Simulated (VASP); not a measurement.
# Ga2Pt (Fm-3m) in VASP: further runs

One crystal, Ga2Pt, is run at these levels: PBEsol; tasks: single point, relaxation of cell and atoms.

Everything below comes from runs of VASP 6.6.1. Logs are shortened: lines on timing, memory, paths and dates and some standing lists are left out, and cuts for length are marked.

## (1) Starting point

The structure is cubic, space group Fm-3m (No. 225). The conventional cell has a = 5.919 Å, b = 5.919 Å, c = 5.919 Å, α = 90.00°, β = 90.00°, γ = 90.00°. Ga (site symmetry -43m) has 4 Pt at 2.56 Å as nearest neighbours. Pt (site symmetry m-3m) has 8 Ga at 2.56 Å as nearest neighbours.

## (2) Single point, PBEsol

INCAR reads:

```
SYSTEM = Ga2Pt
PREC = Accurate
ENCUT = 520
EDIFF = 1E-6
ISMEAR = 0
SIGMA = 0.1
LREAL = .FALSE.
LASPH = .TRUE.
NELM = 100
ALGO = Normal
ISIF = 2
LWAVE = .FALSE.
LCHARG = .FALSE.
GGA = PS
NBANDS = 25
```

KPOINTS reads:

```
regular mesh
0
G
  12 12 12
  0 0 0
```

POSCAR reads:

```
Ga2Pt
1.0
    0.0000000000      2.9597201558      2.9597201558
    2.9597201558      0.0000000000      2.9597201558
    2.9597201558      2.9597201558      0.0000000000
Ga Pt
2 1
Direct
    0.2500000000      0.2500000000      0.2500000000
    0.7500000000      0.7500000000      0.7500000000
    0.0000000000      0.0000000000      0.0000000000
```

Potentials or basis: VASP PAW PBE potentials, release 64 (Ga_d, Pt).

Started as:

```
$ cat potpaw_PBE.64/Ga_d/POTCAR potpaw_PBE.64/Pt/POTCAR > POTCAR
$ mpirun -np 1 vasp_std > vasp.out
```

OUTCAR:

```text
SYSTEM = Ga2Pt
   PREC = Accurate
   ENCUT = 520
   EDIFF = 1E-6
   ISMEAR = 0
   LREAL = .FALSE.
   LASPH = .TRUE.
   NELM = 100
   ISIF = 2
   GGA = PS

 ion  position               nearest neighbor table
   1  0.250  0.250  0.250-   3 2.56   3 2.56   3 2.56   3 2.56
   2  0.750  0.750  0.750-   3 2.56   3 2.56   3 2.56   3 2.56
   3  0.000  0.000  0.000-   2 2.56   2 2.56   2 2.56   1 2.56   2 2.56   1 2.56   1 2.56   1 2.56

  LATTYP: Found a face centered cubic cell.
 ALAT       =     5.9194403116

  Lattice vectors:

 A1 = (   0.0000000000,   2.9597201558,   2.9597201558)
 A2 = (   2.9597201558,   0.0000000000,   2.9597201558)
 A3 = (   2.9597201558,   2.9597201558,   0.0000000000)

Analysis of symmetry for initial positions (statically):
=====================================================================
 Subroutine PRICEL returns:
 Original cell was already a primitive cell.

 Routine SETGRP: Setting up the symmetry group for a
 face centered cubic supercell.

 Subroutine GETGRP returns: Found 48 space group operations
 (whereof 48 operations were pure point group operations)
 out of a pool of 48 trial point group operations.

The static configuration has the point symmetry O_h .

Analysis of symmetry for dynamics (positions and initial velocities):
=====================================================================
 Subroutine PRICEL returns:
 Original cell was already a primitive cell.

 Routine SETGRP: Setting up the symmetry group for a
 face centered cubic supercell.

 Subroutine GETGRP returns: Found 48 space group operations
 (whereof 48 operations were pure point group operations)
 out of a pool of 48 trial point group operations.

The dynamic configuration has the point symmetry O_h .

 Subroutine INISYM returns: Found 48 space group operations
 (whereof 48 operations are pure point group operations),
 and found     1 'primitive' translations

----------------------------------------------------------------------------------------

                                     Primitive cell

  volume of cell :      51.8540

  direct lattice vectors                    reciprocal lattice vectors
     0.000000000  2.959720156  2.959720156    -0.168934890  0.168934890  0.168934890
     2.959720156  0.000000000  2.959720156     0.168934890 -0.168934890  0.168934890
     2.959720156  2.959720156  0.000000000     0.168934890  0.168934890 -0.168934890

  length of vectors
     4.185676385  4.185676385  4.185676385     0.292603813  0.292603813  0.292603813

  position of ions in fractional coordinates (direct lattice)
     0.250000000  0.250000000  0.250000000
     0.750000000  0.750000000  0.750000000
     0.000000000  0.000000000  0.000000000

  ion indices of the primitive-cell ions
   primitive index   ion index
                 1           1
                 2           2
                 3           3

----------------------------------------------------------------------------------------

 KPOINTS: regular mesh

Automatic generation of k-mesh.
 Grid dimensions read from file:
 generate k-points for:   12   12   12

 Generating k-lattice:

  Cartesian coordinates                     Fractional coordinates (reciprocal lattice)
    -0.014077908  0.014077908  0.014077908     0.083333333  0.000000000  0.000000000
     0.014077908 -0.014077908  0.014077908     0.000000000  0.083333333  0.000000000
     0.014077908  0.014077908 -0.014077908     0.000000000  0.000000000  0.083333333

  Length of vectors
     0.024383651  0.024383651  0.024383651

  Shift w.r.t. Gamma in fractional coordinates (k-lattice)
     0.000000000  0.000000000  0.000000000

 Subroutine IBZKPT returns following result:
 ===========================================

 Found     72 irreducible k-points:

 Following reciprocal coordinates:
            Coordinates               Weight
  0.000000  0.000000  0.000000      1.000000
  0.083333  0.000000  0.000000      8.000000
  0.166667  0.000000  0.000000      8.000000
  0.250000  0.000000  0.000000      8.000000
  0.333333  0.000000  0.000000      8.000000
  0.416667  0.000000  0.000000      8.000000
[... 16 lines left out ...]
  0.500000  0.166667  0.000000     24.000000
 -0.416667  0.166667  0.000000     24.000000
 [... further k-points ...]
   k-points           NKPTS =     72   k-points in BZ     NKDIM =     72   number of bands    NBANDS=     25
   number of dos      NEDOS =    301   number of ions     NIONS =      3
   total plane-waves  NPLWV =  32768
   dimension x,y,z NGX =    32 NGY =   32 NGZ =   32
   dimension x,y,z NGXF=    64 NGYF=   64 NGZF=   64
   ions per type =               2   1
   NGX,Y,Z   is equivalent  to a cutoff of  12.71, 12.71, 12.71 a.u.
   NGXF,Y,Z  is equivalent  to a cutoff of  25.42, 25.42, 25.42 a.u.
 SYSTEM =  Ga2Pt
   PREC   = accura    normal or accurate (medium, high low for compatibility)
   ISTART =      0    job   : 0-new  1-cont  2-samecut
   ICHARG =      2    charge: 1-file 2-atom 10-const
   ISPIN  =      1    spin polarized calculation?
   LNONCOLLINEAR =      F non collinear calculations
   LSORBIT =      F    spin-orbit coupling
   LASPH  =      T    aspherical Exc in radial PAW
   ENCUT  =  520.0 eV  38.22 Ry    6.18 a.u.   7.78  7.78  7.78*2*pi/ulx,y,z
   NELM   =    100;   NELMIN=  2; NELMDL= -5     # of ELM steps
   EDIFF  = 0.1E-05   stopping-criterion for ELM
   LREAL  =      F    real-space projection
   EDIFFG = 0.1E-04   stopping-criterion for IOM
   NSW    =      0    number of steps for IOM
   IBRION =     -1    ionic relax: 0-MD 1-quasi-New 2-CG
   NFREE  =      0    steps in history (QN), initial steepest desc. (CG)
   ISIF   =      2    stress and relaxation
   ISYM   =      2    0-nonsym 1-usesym 2-fastsym
   POTIM  = 0.5000    time-step for ionic-motion
   TEBEG  =    0.0;   TEEND  =   0.0 temperature during run
   PSTRESS=    0.0 pullay stress
   NELECT =      36.0000    total number of electrons
   NUPDOWN=      -1.0000    fix difference up-down
   EMIN   =  10.00;   EMAX   =-10.00  energy-range for DOS
   EFERMI =   0.00;   METHOD = LEGACY
   ISMEAR =     0;   SIGMA  =   0.10  broadening in eV -4-tet -1-fermi 0-gaus
   EFERMI_NEDOS =   21; number of points for ismear=-14 and -15
   IALGO  =     38    algorithm
   IMIX   =      4    mixing-type and parameters
     AMIX     =   0.40;   BMIX     =  1.00
     AMIX_MAG =   1.60;   BMIX_MAG =  1.00
  volume/ion in A,a.u.               =      17.28       116.64
  Fermi-wavevector in a.u.,A,eV,Ry     =   1.449601  2.739348 28.590491  2.101342
  Thomas-Fermi vector in A             =   2.567309
   LORBIT       =      0    0 simple, 1 ext, 2 COOP (PROOUT), +10 PAW based schemes
   GGA     = PS    functional components
   LHFCALC =     F    Hartree Fock is set to
   AEXX    =    0.0000 exact exchange contribution
   IVDW    =     0    specifies the selected vdW correction
   LEPSILON=     F    determine dielectric tensor
   LRPA    =     F    only Hartree local field effects (RPA)
 non-spin polarized calculation
 Gauss-broadening in eV      SIGMA  =   0.10
  energy-cutoff  :      520.00
  volume of cell :       51.85
 maximum number of plane-waves:      1411
   NGX = 15   NGY = 15   NGZ = 15

 number of electron      36.0000023 magnetization

 Free energy of the ion-electron system (eV)
  ---------------------------------------------------
  ext. energy  EPLUGINS =         0.00000000
  ---------------------------------------------------
  free energy    TOTEN  =       -15.40356061 eV

  energy without entropy =      -15.39866808  energy(sigma->0) =      -15.40111435

 E-fermi :   7.0706     XC(G=0): -11.7934

 val. band max:        7.0105961065   @ k =  -0.3333   0.3333   0.0000
 cond. band min:       7.0905995171   @ k =   0.3333   0.2500   0.0833
 fundamental gap:      0.0800034106
 Fermi energy:         7.0706298771

 k-point     1 :       0.0000    0.0000    0.0000
  band No.  band energies     occupation
      1      -7.9237      2.00000
      2      -7.9237      2.00000
      3      -7.8200      2.00000
      4      -7.8200      2.00000
      5      -7.8200      2.00000
      6      -7.6475      2.00000
[... 17 lines left out ...]
     24      13.2564      0.00000
     25      13.2564      0.00000

 k-point     2 :       0.0833    0.0000    0.0000
  band No.  band energies     occupation
      1      -7.9166      2.00000
      2      -7.9166      2.00000
      3      -7.8220      2.00000
      4      -7.8171      2.00000
      5      -7.8171      2.00000
      6      -7.6502      2.00000
[... 17 lines left out ...]
     24      13.4822      0.00000
     25      13.5021      0.00000

 k-point     3 :       0.1667    0.0000    0.0000
  band No.  band energies     occupation
      1      -7.8956      2.00000
      2      -7.8956      2.00000
      3      -7.8250      2.00000
      4      -7.8086      2.00000
      5      -7.8086      2.00000
      6      -7.6582      2.00000
[... 17 lines left out ...]
     24      14.0871      0.00000
     25      14.3457      0.00000

 k-point     4 :       0.2500    0.0000    0.0000
  band No.  band energies     occupation
      1      -7.8627      2.00000
      2      -7.8627      2.00000
      3      -7.8230      2.00000
      4      -7.7951      2.00000
      5      -7.7951      2.00000
      6      -7.6711      2.00000
[... 17 lines left out ...]
     24      14.6522      0.00000
     25      15.4091      0.00000

 k-point     5 :       0.3333    0.0000    0.0000
  band No.  band energies     occupation
      1      -7.8203      2.00000
      2      -7.8203      2.00000
      3      -7.8122      2.00000
      4      -7.7777      2.00000
      5      -7.7777      2.00000
      6      -7.6880      2.00000
[... 17 lines left out ...]
     24      15.5120      0.00000
     25      16.5479      0.00000

 k-point     6 :       0.4167    0.0000    0.0000
  band No.  band energies     occupation
      1      -7.7942      2.00000
      2      -7.7723      2.00000
      3      -7.7723      2.00000
      4      -7.7582      2.00000
      5      -7.7582      2.00000
      6      -7.7073      2.00000
[... 17 lines left out ...]
     24      16.7400      0.00000
     25      17.6213      0.00000
[... 393 lines left out ...]
 k-point    21 :       0.3333    0.1667    0.0000
  band No.  band energies     occupation
      1      -7.8778      2.00000
      2      -7.8466      2.00000
      3      -7.7944      2.00000
      4      -7.7764      2.00000
      5      -7.7738      2.00000
      6      -7.6940      2.00000
[... 17 lines left out ...]
     24      13.9323      0.00000
     25      17.4032      0.00000

 k-point    22 :       0.4167    0.1667    0.0000
  band No.  band energies     occupation
      1      -7.8457      2.00000
      2      -7.8349      2.00000
      3      -7.7595      2.00000
      4      -7.7559      2.00000
      5      -7.7474      2.00000
      6      -7.7243      2.00000
[... 17 lines left out ...]
     24      13.7387      0.00000
     25      18.5934      0.00000

 k-point    23 :       0.5000    0.1667    0.0000
  band No.  band energies     occupation
      1      -7.8144      2.00000
      2      -7.8069      2.00000
      3      -7.7606      2.00000
      4      -7.7452      2.00000
      5      -7.7436      2.00000
      6      -7.7230      2.00000
[... 17 lines left out ...]
     24      14.9677      0.00000
     25      18.4895      0.00000

 k-point    24 :      -0.4167    0.1667    0.0000
  band No.  band energies     occupation
      1      -7.8031      2.00000
      2      -7.7877      2.00000
      3      -7.7675      2.00000
      4      -7.7644      2.00000
      5      -7.7473      2.00000
      6      -7.7109      2.00000
[... 17 lines left out ...]
     24      16.2859      0.00000
     25      17.1776      0.00000

 [... further k-points ...]

------------------------ aborting loop because EDIFF is reached ----------------------------------------

  FORCE on cell =-STRESS in cart. coord.  units (eV):
  Direction    XX          YY          ZZ          XY          YZ          ZX
  --------------------------------------------------------------------------------------
  -------------------------------------------------------------------------------------
  Total        0.0205766      0.0205766      0.0205766      0.0000000      0.0000000      0.0000000
  in kB        0.6357731      0.6357731      0.6357731      0.0000000      0.0000000      0.0000000
  external PRESSURE =       0.6357731 kB  Pullay stress =       0.0000000 kB

 VOLUME and BASIS-vectors are now :
 -----------------------------------------------------------------------------
  energy-cutoff  :      520.00
  volume of cell :       51.85
      direct lattice vectors                 reciprocal lattice vectors
     0.000000000  2.959720156  2.959720156    -0.168934890  0.168934890  0.168934890
     2.959720156  0.000000000  2.959720156     0.168934890 -0.168934890  0.168934890
     2.959720156  2.959720156  0.000000000     0.168934890  0.168934890 -0.168934890

 POSITION                                       TOTAL-FORCE (eV/Angst)
 -----------------------------------------------------------------------------------
      1.47986      1.47986      1.47986        -0.000000     -0.000000     -0.000000
      4.43958      4.43958      4.43958         0.000000      0.000000      0.000000
      0.00000      0.00000      0.00000         0.000000     -0.000000     -0.000000
 -----------------------------------------------------------------------------------
    total drift:                               -0.000000     -0.000000      0.000000

  FREE ENERGIE OF THE ION-ELECTRON SYSTEM (eV)
  ---------------------------------------------------
  free  energy   TOTEN  =       -15.4035606097 eV

  energy  without entropy=      -15.3986680821  energy(sigma->0) =      -15.40111435
```

It took 40 s on 1 thread of AMD EPYC 9R45 (Zen 5), shared host; peak memory 0.2 GiB.

What came out:

| Item | Value |
| --- | --- |
| Free energy | -15.4036 eV |
| Pressure | 0.1 GPa |
| Band gap on the k mesh | none (metal or under the smearing width) |

Levels at points of the mesh, in eV from the Fermi level:
| k point | band 15 | band 16 | band 17 | band 18 | band 19 | band 20 | band 21 | band 22 |
| --- | --- | --- | --- | --- | --- | --- | --- | --- |
| (0.00, 0.00, 0.00) | -3.31 | -3.31 | 0.09 | 5.17 | 5.17 | 5.17 | 5.19 | 5.19 |
| (0.50, 0.00, 0.00) | -3.42 | -3.21 | -3.21 | 1.25 | 1.25 | 2.96 | 4.05 | 5.38 |
| (0.50, 0.50, 0.00) | -3.53 | -3.12 | -2.88 | -1.86 | -1.86 | 1.89 | 4.16 | 10.44 |

Caveat: the PAW data sets were made with another functional, which shifts forces and pressure a little. Spin-orbit coupling is left out, which matters for the levels of Pt.

## (3) Relaxation of cell and atoms, PBEsol

This run uses another cell than the first one, of 17.21 Å³/atom, 0.996 times its volume.

INCAR reads:

```
  PREC = Accurate
  ENCUT = 600
  EDIFF = 1E-6
  ISMEAR = 0
  SIGMA = 0.1
  LREAL = False
  LASPH = True
  NELM = 100
  ALGO = Normal
  ISIF = 3
  LWAVE = False
  LCHARG = False
  GGA = PS
  IBRION = 2
  NSW = 100
  EDIFFG = -0.005
```

KPOINTS reads:

```
regular mesh
0
Gamma
  12 12 12
```

POSCAR reads:

```
Ga2Pt
1.0
    0.0000000000      2.9555000000      2.9555000000
    2.9555000000      0.0000000000      2.9555000000
    2.9555000000      2.9555000000      0.0000000000
Ga Pt
2 1
Direct
    0.2500000000      0.2500000000      0.2500000000
    0.7500000000      0.7500000000      0.7500000000
    0.0000000000      0.0000000000      0.0000000000
```

Potentials or basis: VASP PAW PBE potentials, release 64 (Ga_d, Pt).

Started as:

```
$ cat potpaw_PBE.64/Ga_d/POTCAR potpaw_PBE.64/Pt/POTCAR > POTCAR
$ mpirun -np 1 vasp_std > vasp.out
```

Wall time 2.8 min (1 thread of AMD EPYC 9R45 (Zen 5), shared host); peak memory 0.24 GiB.

Results (log left out):

```yaml
Free_energy: -15.4030 eV
Relaxed_volume: 17.30 Å³/atom
Relaxed_cell: a = 4.187 Å, b = 4.187 Å, c = 4.187 Å, α = 60.00°, β = 60.00°, γ = 60.00°
Space_group_after_relaxing_to_0.05_Å: Fm-3m (No. 225)
Energy_gained_by_relaxing: 0.2 meV/atom
Ionic_steps: 5
Pressure_after_relaxing: 0.0 GPa
Band_gap_on_the_k_mesh: none (metal or under the smearing width)
```

Step by step:
| step | energy change (eV) | largest force (eV/Å) | pressure (GPa) | volume (Å³) |
| --- | --- | --- | --- | --- |
| 1 | 0.0000 | 0.0000 | 0.61 | 51.63 |
| 2 | 0.0000 | 0.0000 | -0.62 | 52.13 |
| 3 | -0.0005 | 0.0000 | 0.08 | 51.88 |
| 4 | -0.0005 | 0.0000 | -0.05 | 51.91 |
| 5 | -0.0005 | 0.0000 | 0.03 | 51.90 |

Final structure:
```
CELL_PARAMETERS angstrom
0.00000 2.96055 2.96055
2.96055 0.00000 2.96055
2.96055 2.96055 0.00000
ATOMIC_POSITIONS crystal
Ga 0.25000 0.25000 0.25000
Ga 0.75000 0.75000 0.75000
Pt 0.00000 0.00000 0.00000
```

Levels at points of the mesh, in eV from the Fermi level:
```
           k point  band 14  band 15  band 16  band 17  band 18  band 19  band 20  band 21  band 22
(0.00, 0.00, 0.00)    -5.04    -3.31    -3.31     0.09     5.17     5.17     5.17     5.19     5.19
(0.50, 0.00, 0.00)    -4.56    -3.41    -3.21    -3.21     1.25     1.25     2.96     4.04     5.38
(0.50, 0.50, 0.00)    -3.53    -3.53    -3.12    -2.88    -1.86    -1.86     1.89     4.16    10.43
```

Caveat: the PAW data sets were made with another functional, which shifts forces and pressure a little.
